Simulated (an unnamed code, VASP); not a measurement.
# CoTe: VASP beside the unnamed code, part 2 of 2

Wanted: the spread between two codes on one cell, functional and k mesh. The cell is taken from a series of runs on this material, whose earlier steps may have relaxed, scaled, displaced or heated it; both programs get it as it stands.

VASP 6.6.1 and the unnamed code.

So far: Starting point; VASP: relaxation of cell and atoms, PBE.

## Step 3: unnamed code: relaxation of cell and atoms, PBE

Level of this step: the unnamed code beside VASP: Kohn-Sham DFT, plane waves, PBE (unnamed code).

The unnamed code runs on its default PAW (the set named soft_2) files.

The same cell, functional, mesh and smearing now go to the unnamed code, which takes its cutoff from its data sets.

input.yaml reads:

```yaml
crystal:
  lattice:
    - [3.90921161, 0.0, 0.0]
    - [-1.954605805, 3.385476563, 0.0]
    - [0.0, 0.0, 5.303518]
  atoms:
    - { symbol: Co, position: [0.0, 0.0, 0.5] }
    - { symbol: Co, position: [0.0, 0.0, 0.0] }
    - { symbol: Te, position: [0.66666667, 0.33333333, 0.75] }
    - { symbol: Te, position: [0.33333333, 0.66666667, 0.25] }
kpoints:
  mp_grid: { grid: [12, 12, 8] }
hamiltonian:
  xc: pbe
scf:
  occupations: { method: gaussian, width: 0.1 }
output:
  forces: true
  stress: true
  eigenvalues: true
  write_density: true
  write_potential: true
  elf: true
  volumetric_format: npy
relax:
  adjacent_minimum: "off"
  f_tol: 0.005
  max_steps: 60
  cell: { stress_tol: 0.03 }
```

Command:

```
$ dft run input.yaml --threads 4 --pin off --max-ram 8192MiB --backend cpu --events-out ev --progress --plain --runs-dir out
```

Numbers of over 12 decimals in the logs are rounded to 6 here.

The program printed:

```text
Engine: dft, aarch64-unknown-linux-gnu
Pseudopotentials: kind: paw
Pseudopotential: Co, paw, valence charge 17, recommended cutoff 420 eV (normal), Co.paw
Pseudopotential: Te, paw, valence charge 16, recommended cutoff 420 eV (normal), Te.paw
Functional definition: PBE
  parameter kappa = 0.804
  parameter beta = 0.066725
  exchange = pbe_x(kappa = kappa, mu = beta*pi^2/3)
  correlation = pbe_c(beta = beta)
Crystal: 4 atoms, lattice volume = 70.190 Å³
Basis set: ecut = 420 eV, 1397 PW (Γ), exchange–correlation on 54×54×72 points (8 copies of the dense FFT grid, shifted against one another)
Bands: 40, of which v1, the nominal top of the filled ones, is band 33 counted from 1 (32 counted from 0)
Symmetry: 24 space group operations
Space group: P63/mmc (ITA 194), of the structure as read, at distance tolerance 4.1e-5 Å
k-points: 95 of 1152
Non-local potential: Co, projectors of the file, l = 0: 3, l = 1: 2, l = 2: 3, l = 3: 1
Non-local potential: Te, projectors of the file, l = 0: 2, l = 1: 2, l = 2: 2, l = 3: 2
PAW form: soft (Blöchl's): semilocal exchange-correlation on the pseudo side does not see the compensation charge
PAW one-centre angular grid: Co, 590 points (default); XC on 64 Gauss nodes
PAW one-centre angular grid: Te, 590 points (default); XC on 64 Gauss nodes
Initial density: superposition of atomic densities (neutral atoms: chi_scale 0, normalization atom), corrected by the library's trained network
Initial wavefunctions: pseudopotential atomic-orbital guess
Functional: x = pbe(κ = 0.804, μ = 0.219515), c = pbe(β = 0.066725)
SCF iter   1: F=—  HF=-24212.361330 eV  |F-HF|=—  |Δ(HF+E_count)|=         —  Δρ=2.95e-3  dr2=3.30e-3  ethr=1.77e-3  ⟨swp⟩=6.0  Hψ=14454  notcnv=0
preconditioner: auto → Kerker (q_TF=auto, 2.700 Å⁻¹)  [metal: Δε(μ)=0.004 eV  Ē_g=7.457 eV  σ=0.100 eV  W_gap=0.02  n_scr=22 (ndim 8)  ℏωp=24.3 eV  f_vac=0.007  D(μ)=3.65/eV (n_scr^D=34)]
SCF iter   2: F=—  HF=-24212.361496 eV  |F-HF|=—  |Δ(HF+E_count)|=   1.66e-4  Δρ=1.59e-3  dr2=1.06e-3  ethr=5.01e-6  ⟨swp⟩=2.1  Hψ=6119  notcnv=0  defer=2
SCF iter   3: F=—  HF=-24212.361674 eV  |F-HF|=—  |Δ(HF+E_count)|=   1.78e-4  Δρ=2.05e-4  dr2=2.24e-5  ethr=1.61e-6  ⟨swp⟩=2.4  Hψ=5375  notcnv=0  defer=2
SCF iter   4: F=—  HF=-24212.361588 eV  |F-HF|=—  |Δ(HF+E_count)|=   8.59e-5  Δρ=7.05e-5  dr2=3.47e-6  ethr=3.39e-8  ⟨swp⟩=2.0  Hψ=5045  notcnv=0  defer=2
SCF iter   5: F=—  HF=-24212.361589 eV  |F-HF|=—  |Δ(HF+E_count)|=   1.01e-6  Δρ=6.17e-5  dr2=1.95e-6  ethr=5.25e-9  ⟨swp⟩=2.0  Hψ=6754  notcnv=0  defer=2
SCF iter   6: F=—  HF=-24212.361589 eV  |F-HF|=—  |Δ(HF+E_count)|=   2.51e-7  Δρ=1.79e-5  dr2=1.76e-7  ethr=2.95e-9  ⟨swp⟩=2.7  Hψ=6266  notcnv=0  defer=2
SCF iter   7: F=-24212.361589 eV  HF=-24212.361589 eV  |F-HF|=5.82e-9  |Δ(HF+E_count)|=   3.37e-8  Δρ=5.14e-6  dr2=1.96e-8  ethr=1.52e-10  ⟨swp⟩=11.7  Hψ=24500  notcnv=0
SCF 1 converged in 7 iterations: F = -24212.361589 eV  dr2 = 1.96e-8
  greatest PAW one-centre occupation: 1.001 electrons in one spin orbital (limit 2), on the Co atom at site 1 (counted from 0), in its partial waves of l = 1
relax step   1: F+E_penalty+E_count = -24212.36158914 eV  Δ(F+E_penalty+E_count) = +0.000e0 eV  max|allowed force component| = 4.554e-18 eV/Å  Δτ_max = 0.0000 Å  P = +0.009 GPa  Ω = 70.190 Å³  (7 SCF iters, dr2 threshold 1.00e-7 eV, accepted)
[...]
relax step   2: F+E_penalty+E_count = -24212.36161291 eV  Δ(F+E_penalty+E_count) = -2.377e-5 eV  max|allowed force component| = 3.433e-18 eV/Å  Δτ_max = 0.0000 Å  P = -0.011 GPa  Ω = 70.200 Å³  energy of the carried Pulay correction = -5.723e-6 eV  (6 SCF iters, dr2 threshold 2.19e-8 eV, accepted)
[...]
relax step   3: F+E_penalty+E_count = -24212.36161413 eV  Δ(F+E_penalty+E_count) = -1.218e-6 eV  max|allowed force component| = 3.614e-18 eV/Å  Δτ_max = 0.0000 Å  P = -0.011 GPa  Ω = 70.200 Å³  stress off target by 1.40e-2 GPa  SCF on the basis re-selected at this cell (its energy is not comparable with the rows above)  (8 SCF iters)
basis re-selected at this cell: Δ(F+E_penalty+E_count) = -1.218e-6 eV, ΔP = +0.000 GPa vs the last step (what re-selecting the basis moved, of the pressure what is left beyond the Pulay correction that the steps carried, after the strain that the cell walked since its last selection, with what the two solves' SCF thresholds leave and, on support functions, any second-order correction that the steps lacked; it is no m [...]
SCF converged after 8 iterations
Free energy (F): -24212.361614 eV
Harris-Foulkes:  -24212.361614 eV  (|F-HF|=1.09e-11)
Internal energy: -24212.343424 eV  (E = F + TS)
E sigma→0 (E₀):  -24212.352519 eV
Entropy (-TS):   -0.018190 eV (-4.547 meV/atom)
Fermi energy:    15.740545 eV
--- Per-component energies (eV) ---
  E_band       = -908.491781
  E_kinetic    = 1275.170214
  E_local      = -8670.157712  (includes V_loc(G=0)·N_el)
  E_nonlocal   = 303.571467
  E_hartree    = 4280.439415
  E_xc         = -567.036805
  E_vxc        = -619.676541  (∫ρ·V_xc dr)
  E_paw        = -12367.207436  (= ΣΔE_a)
  E_vpaw       = -1758.277811  (= ΣTr[D̂ρ^β])
  E_aug_tail   = -0.000234  (compensation charges beyond the density's cutoff)
  E_ewald      = -8467.122334
  E_smearing   = -0.018190  (= −TS)
  E_closure    = -0.000000  (closes the sum)
  Σ components = -24212.361614   (vs F -24212.361614, Δ=0.00e0)
--- Forces (eV/Å), atoms counted from 1 ---
  atom   1  Co     0.00000000     0.00000000     0.00000000
  atom   2  Co     0.00000000    -0.00000000     0.00000000
  atom   3  Te     0.00000000    -0.00000000     0.00000000
  atom   4  Te    -0.00000000     0.00000000    -0.00000000
  max |Σ_I F_I| component: 6.31e-30 eV/Å
--- Stress (GPa, compression-positive) ---
       -0.008754       0.000000       0.000000
        0.000000      -0.008754       0.000000
        0.000000       0.000000      -0.014034
  P = ⅓ Tr σ = -0.0105 GPa (-0.105 kbar)
--- Band table (eV; the first three rows and the last of 95) ---
  k-point 0: bands = [... 29 lower, 14.8193, 15.0782, 15.0782, 16.2849, 17.1034, 17.8546, 17.8546, 18.0560, ... 3 higher]
  k-point 1: bands = [... 29 lower, 14.7832, 15.4245, 15.4245, 16.1010, 16.6694, 17.8182, 17.8182, 18.2725, ... 3 higher]
  k-point 2: bands = [... 29 lower, 14.6468, 15.6930, 15.7554, 16.0162, 16.0162, 17.6983, 17.6983, 18.7984, ... 3 higher]
  k-point 94: bands = [... 29 lower, 14.3767, 14.9249, 14.9249, 15.0410, 15.0410, 18.3715, 18.3715, 21.4967, ... 3 higher]
--- Relaxed structure (2 steps of the walk, 2 accepted, 1 SCFs on fresh bases) ---
  F+E_penalty+E_count = -24212.36161413 eV   max|allowed force component| = 3.614e-18 eV/Å   (the final SCF, on the basis selected at the relaxed cell)
  cell:  # Å, volume = 70.2005 Å³
    - [3.911068, 0.0, 0]
    - [-1.955534, 3.387084, 0]
    - [0, 0, 5.299300]
  atoms:
    - { symbol: Co, position: [0, 0, 0.5] }
    - { symbol: Co, position: [0, 0, 0] }
    - { symbol: Te, position: [0.666667, 0.333333, 0.750000] }
    - { symbol: Te, position: [0.333333, 0.666667, 0.25] }
```

Wall time 13 s (4 threads of Arm Neoverse V1, shared host); peak memory 0.54 GiB.

The column dr2 measures how far the density is from self-consistency, as an energy; F and HF (Harris–Foulkes) agree once it is small.

## Step 4: Side by side

Known differences besides the potentials themselves: the data sets hold 66 valence electrons in the unnamed code (on its default PAW (the set named soft_2) files) and 30 in VASP; the cutoff is 420 eV in the unnamed code and 600 eV in VASP; the unnamed code adds a Pulay correction to the stress that steers its cell, VASP none. Total energies have different zeros and are not compared.

Both answers:

| quantity | unnamed code | VASP | difference |
| --- | --- | --- | --- |
| volume (Å³) | 70.20 | 70.07 | +0.19 % |
| edge a after relaxation, in the typed setting (Å) | 3.911 | 3.907 | +0.10 % |
| edge c after relaxation, in the typed setting (Å) | 5.299 | 5.300 | -0.01 % |

## Step 5: Summary of results

| Item | Value |
| --- | --- |
| difference in volume (relaxation of cell and atoms, PBE) | 0.19 % |

What this shows: The difference in volume is 0.19 % (relaxation of cell and atoms, PBE), within the 1.2 % picked in this series as the mark of a large difference, as far as the stopping tolerances let one tell. The data sets hold unlike numbers of valence electrons (66 in the unnamed code and 30 in VASP), so part of the differences may come from the potentials. 2 further pairs of this series are not shown here. Such differences can come from data sets, numerical settings and the points named under the comparisons, not from the functional's error against experiment.

[Lines on the potential files, build, host, timing and source positions are cut from VASP's logs without a mark.]

[Logs are printed without paths, hosts, clocks, repeated set-up lines and the standing remarks that a program may print on its own settings, such as how far it seeks lower states.]

[Hosts, paths, dates, database ids (printed as entryN), source tags and the programs' standing remarks are cut or masked in the printed files.]

[VASP runs that did not converge can be left out without a line of their own.]
